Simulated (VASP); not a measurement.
CaC2: single point with PBE

The system is CaC2.

```
Ca C
1.0
    -1.89488    2.44326    2.68013
     1.89488   -2.44326    2.68013
     1.89488    2.44326   -2.68013
Ca C
1 2
Direct
  0.00283 0.00836 0.00681
  0.65475 0.49921 0.13951
  0.37007 0.49251 0.86554
```

The cell comes from a database or a generator and needn't be the stable form of this composition.

The cell isn't the ideal one: atoms moved at random, drawn with an rms of 0.05 Å.

| Quantity | Value |
| --- | --- |
| Program | VASP 6.6.1 |
| Task | single point |
| Functional | PBE |
| Potentials or basis | VASP PAW PBE potentials, release 64 (Ca_sv, C) |
| Cutoff | 520 eV |
| k mesh | 9 × 9 × 9 |
| Occupations | fermi-dirac, width 0.05 eV |
| Spin | no spin polarisation |
| Further INCAR settings | ALGO = Normal; EDIFF = 1e-07; NBANDS = 16 |

```json
{
 "Pressure": "-6.3 GPa",
 "Largest force": "5.525 eV/Å",
 "Band gap on the k mesh": "2.00 eV, indirect (least direct gap 2.02 eV)"
}
```

Forces on the atoms (eV/Å):
```
Ca  -0.205  0.167  0.009
C    0.160 -5.516 -0.273
C    0.046  5.349  0.265
```

Stress tensor (GPa, compression positive):
```
  1.75  -0.14   0.01
 -0.14 -21.06  -0.59
  0.01  -0.59   0.38
```

Levels at points of the mesh, in eV from the valence-band top:
```
           k point  band 5  band 6  band 7  band 8  band 9  band 10  band 11  band 12  band 13  band 14
(0.00, 0.00, 0.00)  -11.92   -2.79   -2.18   -0.23   -0.02     2.00     3.14     5.56     5.89     6.49
```

Run time: 7.2 min on 1 thread of AMD EPYC 7R43 64-Core Processor (Zen 3), on a shared host, peak memory 0.35 GiB.

Caveat: an odd mesh through Γ misses points on the zone boundary, where band edges often lie.
